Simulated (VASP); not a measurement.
# MgCu2 (Fd-3m) in VASP: further runs

The runs below take MgCu2 through single point, with r2SCAN.

All numbers are computed with VASP 6.6.1; they aren't measurements. Logs are shortened: lines on timing, memory, paths and dates and some standing lists are left out, and cuts for length are marked.

## Step 1: The cell of the first run

Symmetry: Fd-3m, No. 227, cubic system. The conventional cell has a = 7.011 Å, b = 7.011 Å, c = 7.011 Å, α = 90.00°, β = 90.00°, γ = 90.00°. Mg (site symmetry -43m) has 12 Cu at 2.91 Å and 4 Mg at 3.04 Å within 3.8 Å. Cu (site symmetry -3m) has 6 Cu at 2.48 Å and 6 Mg at 2.91 Å within 3.3 Å.

## Step 2: Single point, r2SCAN

Input file POSCAR:

```
MgCu2
1.0
    0.0000000000      3.5053386200      3.5053386200
    3.5053386200      0.0000000000      3.5053386200
    3.5053386200      3.5053386200      0.0000000000
Mg Cu
2 4
Direct
    0.0000000000      0.0000000000      0.0000000000
    0.2500000000      0.2500000000      0.2500000000
    0.6250000000      0.6250000000      0.6250000000
    0.1250000000      0.6250000000      0.6250000000
    0.6250000000      0.6250000000      0.1250000000
    0.6250000000      0.1250000000      0.6250000000
```

Input file INCAR.step1:

```
SYSTEM = MgCu2
  PREC = Accurate
  ENCUT = 520
  ISMEAR = -1
  SIGMA = 0.1
  LREAL = .False.
  LASPH = .True.
  NELM = 80
  NBANDS = 33
  GGA = PE
  ALGO = Normal
  EDIFF = 1E-4
  LWAVE = .True.
  LCHARG = .False.
```

Input file INCAR.step2:

```
SYSTEM = MgCu2
  PREC = Accurate
  ENCUT = 520
  EDIFF = 1E-6
  ISMEAR = -1
  SIGMA = 0.1
  LREAL = .False.
  LASPH = .True.
  NELM = 80
  ALGO = Normal
  ISIF = 2
  LWAVE = .False.
  LCHARG = .False.
  METAGGA = R2SCAN
  LMIXTAU = .True.
  NBANDS = 33
  ISTART = 1
```

Input file KPOINTS:

```
Automatic mesh
0
Gamma
  8 8 8
  0 0 0
```

Potentials or basis: VASP PAW PBE potentials, release 64 (Mg, Cu).

The run is started by

```sh
$ cat potpaw_PBE.64/Mg/POTCAR potpaw_PBE.64/Cu/POTCAR > POTCAR
$ cp INCAR.step1 INCAR
$ mpirun -np 1 vasp_std > vasp.out
$ cp INCAR.step2 INCAR
$ mpirun -np 1 vasp_std > vasp.out
```

OUTCAR:

```text
SYSTEM = MgCu2
   PREC = Accurate
   ENCUT = 520
   EDIFF = 1E-6
   ISMEAR = -1
   LREAL = .False.
   LASPH = .True.
   NELM = 80
   ISIF = 2
   METAGGA = R2SCAN
   ISTART = 1

 ion  position               nearest neighbor table
   1  0.000  0.000  0.000-   3 2.91   5 2.91   6 2.91   3 2.91   4 2.91   5 2.91   3 2.91   4 2.91
                             6 2.91   4 2.91   5 2.91   6 2.91   2 3.04   2 3.04   2 3.04   2 3.04
   2  0.250  0.250  0.250-   4 2.91   5 2.91   6 2.91   3 2.91   4 2.91   6 2.91   3 2.91   4 2.91
                             5 2.91   3 2.91   5 2.91   6 2.91   1 3.04   1 3.04   1 3.04   1 3.04
   3  0.625  0.625  0.625-   4 2.48   5 2.48   6 2.48   5 2.48   6 2.48   4 2.48   1 2.91   2 2.91
                             1 2.91   2 2.91   1 2.91   2 2.91
   4  0.125  0.625  0.625-   3 2.48   5 2.48   6 2.48   3 2.48   5 2.48   6 2.48   2 2.91   1 2.91
                             1 2.91   2 2.91   2 2.91   1 2.91
   5  0.625  0.625  0.125-   3 2.48   3 2.48   4 2.48   6 2.48   6 2.48   4 2.48   1 2.91   2 2.91
                             1 2.91   2 2.91   1 2.91   2 2.91
   6  0.625  0.125  0.625-   3 2.48   5 2.48   3 2.48   4 2.48   5 2.48   4 2.48   2 2.91   1 2.91
                             2 2.91   2 2.91   1 2.91   1 2.91

  LATTYP: Found a face centered cubic cell.
 ALAT       =     7.0106772400

  Lattice vectors:

 A1 = (   0.0000000000,   3.5053386200,   3.5053386200)
 A2 = (   3.5053386200,   0.0000000000,   3.5053386200)
 A3 = (   3.5053386200,   3.5053386200,   0.0000000000)

Analysis of symmetry for initial positions (statically):
=====================================================================
 Subroutine PRICEL returns:
 Original cell was already a primitive cell.

 Routine SETGRP: Setting up the symmetry group for a
 face centered cubic supercell.

 Subroutine GETGRP returns: Found 48 space group operations
 (whereof 24 operations were pure point group operations)
 out of a pool of 48 trial point group operations.

The static configuration has the point symmetry T_d .
 The point group associated with its full space group is O_h .

Analysis of symmetry for dynamics (positions and initial velocities):
=====================================================================
 Subroutine PRICEL returns:
 Original cell was already a primitive cell.

 Routine SETGRP: Setting up the symmetry group for a
 face centered cubic supercell.

 Subroutine GETGRP returns: Found 48 space group operations
 (whereof 24 operations were pure point group operations)
 out of a pool of 48 trial point group operations.

The dynamic configuration has the point symmetry T_d .
 The point group associated with its full space group is O_h .

 Subroutine INISYM returns: Found 48 space group operations
 (whereof 24 operations are pure point group operations),
 and found     1 'primitive' translations

----------------------------------------------------------------------------------------

                                     Primitive cell

  volume of cell :      86.1430

  direct lattice vectors                    reciprocal lattice vectors
     0.000000000  3.505338620  3.505338620    -0.142639572  0.142639572  0.142639572
     3.505338620  0.000000000  3.505338620     0.142639572 -0.142639572  0.142639572
     3.505338620  3.505338620  0.000000000     0.142639572  0.142639572 -0.142639572

  length of vectors
     4.957297417  4.957297417  4.957297417     0.247058986  0.247058986  0.247058986

  position of ions in fractional coordinates (direct lattice)
     0.000000000  0.000000000  0.000000000
     0.250000000  0.250000000  0.250000000
     0.625000000  0.625000000  0.625000000
     0.125000000  0.625000000  0.625000000
     0.625000000  0.625000000  0.125000000
     0.625000000  0.125000000  0.625000000

  ion indices of the primitive-cell ions
   primitive index   ion index
                 1           1
                 2           2
                 3           3
                 4           4
                 5           5
                 6           6

----------------------------------------------------------------------------------------

 KPOINTS: Automatic mesh

Automatic generation of k-mesh.
 Grid dimensions read from file:
 generate k-points for:    8    8    8

 Generating k-lattice:

  Cartesian coordinates                     Fractional coordinates (reciprocal lattice)
    -0.017829946  0.017829946  0.017829946     0.125000000  0.000000000  0.000000000
     0.017829946 -0.017829946  0.017829946     0.000000000  0.125000000  0.000000000
     0.017829946  0.017829946 -0.017829946     0.000000000  0.000000000  0.125000000

  Length of vectors
     0.030882373  0.030882373  0.030882373

  Shift w.r.t. Gamma in fractional coordinates (k-lattice)
     0.000000000  0.000000000  0.000000000

 Subroutine IBZKPT returns following result:
 ===========================================

 Found     29 irreducible k-points:

 Following reciprocal coordinates:
            Coordinates               Weight
  0.000000  0.000000  0.000000      1.000000
  0.125000  0.000000  0.000000      8.000000
  0.250000  0.000000  0.000000      8.000000
  0.375000  0.000000  0.000000      8.000000
  0.500000  0.000000  0.000000      4.000000
  0.125000  0.125000  0.000000      6.000000
[... 16 lines left out ...]
  0.500000  0.250000  0.125000     48.000000
 -0.375000  0.250000  0.125000     24.000000
 [... further k-points ...]
   k-points           NKPTS =     29   k-points in BZ     NKDIM =     29   number of bands    NBANDS=     33
   number of dos      NEDOS =    301   number of ions     NIONS =      6
   total plane-waves  NPLWV =  64000
   dimension x,y,z NGX =    40 NGY =   40 NGZ =   40
   dimension x,y,z NGXF=    80 NGYF=   80 NGZF=   80
   ions per type =               2   4
   NGX,Y,Z   is equivalent  to a cutoff of  13.41, 13.41, 13.41 a.u.
   NGXF,Y,Z  is equivalent  to a cutoff of  26.83, 26.83, 26.83 a.u.
 SYSTEM =  MgCu2
   PREC   = accura    normal or accurate (medium, high low for compatibility)
   ISTART =      1    job   : 0-new  1-cont  2-samecut
   ICHARG =      0    charge: 1-file 2-atom 10-const
   ISPIN  =      1    spin polarized calculation?
   LNONCOLLINEAR =      F non collinear calculations
   LSORBIT =      F    spin-orbit coupling
   LASPH  =      T    aspherical Exc in radial PAW
   ENCUT  =  520.0 eV  38.22 Ry    6.18 a.u.   9.22  9.22  9.22*2*pi/ulx,y,z
   NELM   =     80;   NELMIN=  2; NELMDL=  0     # of ELM steps
   EDIFF  = 0.1E-05   stopping-criterion for ELM
   LREAL  =      F    real-space projection
   EDIFFG = 0.1E-04   stopping-criterion for IOM
   NSW    =      0    number of steps for IOM
   IBRION =     -1    ionic relax: 0-MD 1-quasi-New 2-CG
   NFREE  =      0    steps in history (QN), initial steepest desc. (CG)
   ISIF   =      2    stress and relaxation
   ISYM   =      2    0-nonsym 1-usesym 2-fastsym
   POTIM  = 0.5000    time-step for ionic-motion
   TEBEG  =    0.0;   TEEND  =   0.0 temperature during run
   PSTRESS=    0.0 pullay stress
   NELECT =      48.0000    total number of electrons
   NUPDOWN=      -1.0000    fix difference up-down
   EMIN   =  10.00;   EMAX   =-10.00  energy-range for DOS
   EFERMI =   0.00;   METHOD = LEGACY
   ISMEAR =    -1;   SIGMA  =   0.10  broadening in eV -4-tet -1-fermi 0-gaus
   EFERMI_NEDOS =   21; number of points for ismear=-14 and -15
   IALGO  =     38    algorithm
   IMIX   =      4    mixing-type and parameters
     AMIX     =   0.40;   BMIX     =  1.00
     AMIX_MAG =   1.60;   BMIX_MAG =  1.00
  volume/ion in A,a.u.               =      14.36        96.89
  Fermi-wavevector in a.u.,A,eV,Ry     =   1.347148  2.545740 24.691953  1.814807
  Thomas-Fermi vector in A             =   2.474922
   LORBIT       =      0    0 simple, 1 ext, 2 COOP (PROOUT), +10 PAW based schemes
   METAGGA = R2SCAN    functional components
   LHFCALC =     F    Hartree Fock is set to
   AEXX    =    0.0000 exact exchange contribution
   IVDW    =     0    specifies the selected vdW correction
   LEPSILON=     F    determine dielectric tensor
   LRPA    =     F    only Hartree local field effects (RPA)
 non-spin polarized calculation
  energy-cutoff  :      520.00
  volume of cell :       86.14
 maximum number of plane-waves:      2337
 NGX is ok and might be reduce to    40
   NGX = 19   NGY = 19   NGZ = 19

 number of electron      47.9999966 magnetization

 Free energy of the ion-electron system (eV)
  ---------------------------------------------------
  ext. energy  EPLUGINS =         0.00000000
  ---------------------------------------------------
  free energy    TOTEN  =       -52.40786922 eV

  energy without entropy =      -52.33357404  energy(sigma->0) =      -52.37072163

 E-fermi :   5.5050     XC(G=0): -11.9289

 val. band max:        5.4619376864   @ k =   0.0000   0.0000   0.0000
 cond. band min:       5.5118101489   @ k =   0.1250   0.0000   0.0000
 fundamental gap:      0.0498724625
 Fermi energy:         5.5049526033

 k-point     1 :       0.0000    0.0000    0.0000
  band No.  band energies     occupation
      1      -3.4848      2.00000
      2       0.4025      2.00000
      3       1.1508      2.00000
      4       1.1508      2.00000
      5       1.1508      2.00000
      6       1.4588      2.00000
[... 25 lines left out ...]
     32      12.0585      0.00000
     33      12.0585      0.00000

 k-point     2 :       0.1250    0.0000    0.0000
  band No.  band energies     occupation
      1      -3.3314      2.00000
      2       0.4458      2.00000
      3       1.1499      2.00000
      4       1.1878      2.00000
      5       1.1878      2.00000
      6       1.4018      2.00000
[... 25 lines left out ...]
     32      11.5793      0.00000
     33      12.7348      0.00000
[... 754 lines left out ...]
     32      13.9307      0.00000
     33      15.0496      0.00000

 k-point    24 :      -0.3750    0.2500    0.1250
  band No.  band energies     occupation
      1      -1.1332      2.00000
      2      -0.3610      2.00000
      3       1.0087      2.00000
      4       1.1513      2.00000
      5       1.4691      2.00000
      6       1.5687      2.00000
[... 25 lines left out ...]
     32      14.0573      0.00000
     33      15.8156      0.00000

 [... further k-points ...]

------------------------ aborting loop because EDIFF is reached ----------------------------------------

  FORCE on cell =-STRESS in cart. coord.  units (eV):
  Direction    XX          YY          ZZ          XY          YZ          ZX
  --------------------------------------------------------------------------------------
  -------------------------------------------------------------------------------------
  Total       -1.0599693     -1.0599693     -1.0599693     -0.0000000     -0.0000000     -0.0000000
  in kB      -19.7144173    -19.7144173    -19.7144173     -0.0000000     -0.0000000     -0.0000000
  external PRESSURE =     -19.7144173 kB  Pullay stress =       0.0000000 kB

 VOLUME and BASIS-vectors are now :
 -----------------------------------------------------------------------------
  energy-cutoff  :      520.00
  volume of cell :       86.14
      direct lattice vectors                 reciprocal lattice vectors
     0.000000000  3.505338620  3.505338620    -0.142639572  0.142639572  0.142639572
     3.505338620  0.000000000  3.505338620     0.142639572 -0.142639572  0.142639572
     3.505338620  3.505338620  0.000000000     0.142639572  0.142639572 -0.142639572

 POSITION                                       TOTAL-FORCE (eV/Angst)
 -----------------------------------------------------------------------------------
      0.00000      0.00000      0.00000        -0.000000     -0.000000     -0.000000
      1.75267      1.75267      1.75267         0.000000      0.000000      0.000000
      4.38167      4.38167      4.38167        -0.000000     -0.000000     -0.000000
      4.38167      2.62900      2.62900         0.000000     -0.000000     -0.000000
      2.62900      2.62900      4.38167         0.000000     -0.000000     -0.000000
      2.62900      4.38167      2.62900        -0.000000     -0.000000     -0.000000
 -----------------------------------------------------------------------------------
    total drift:                                0.000000      0.000000      0.000000

  FREE ENERGIE OF THE ION-ELECTRON SYSTEM (eV)
  ---------------------------------------------------
  free  energy   TOTEN  =       -52.4078692164 eV

  energy  without entropy=      -52.3335740414  energy(sigma->0) =      -52.37072163
```

Wall time 4.8 min (1 thread of Intel Xeon Platinum 8488C (Sapphire Rapids), shared host); peak memory 0.29 GiB.

What came out:

* Free energy: -52.4079 eV
* Pressure: -2.0 GPa
* Band gap on the k mesh: zero (bands 24 and 25 overlap by 0.92 eV)

Levels at points of the mesh, in eV from the Fermi level:
```csv
k point,band 20,band 21,band 22,band 23,band 24,band 25,band 26,band 27,band 28,band 29
"(0.00, 0.00, 0.00)",-1.60,-1.60,-0.04,0.09,0.09,0.09,3.04,3.04,3.06,3.06
"(0.50, 0.00, 0.00)",-2.32,-2.32,-1.60,0.01,0.39,0.39,1.63,1.63,3.44,6.11
"(0.50, 0.50, 0.00)",-2.36,-2.35,-2.35,-0.65,-0.65,-0.50,-0.50,7.27,7.27,8.20
```

Caveat: the PAW data sets were made with another functional, which shifts forces and pressure a little.

(Continued in part 2 of 2.)
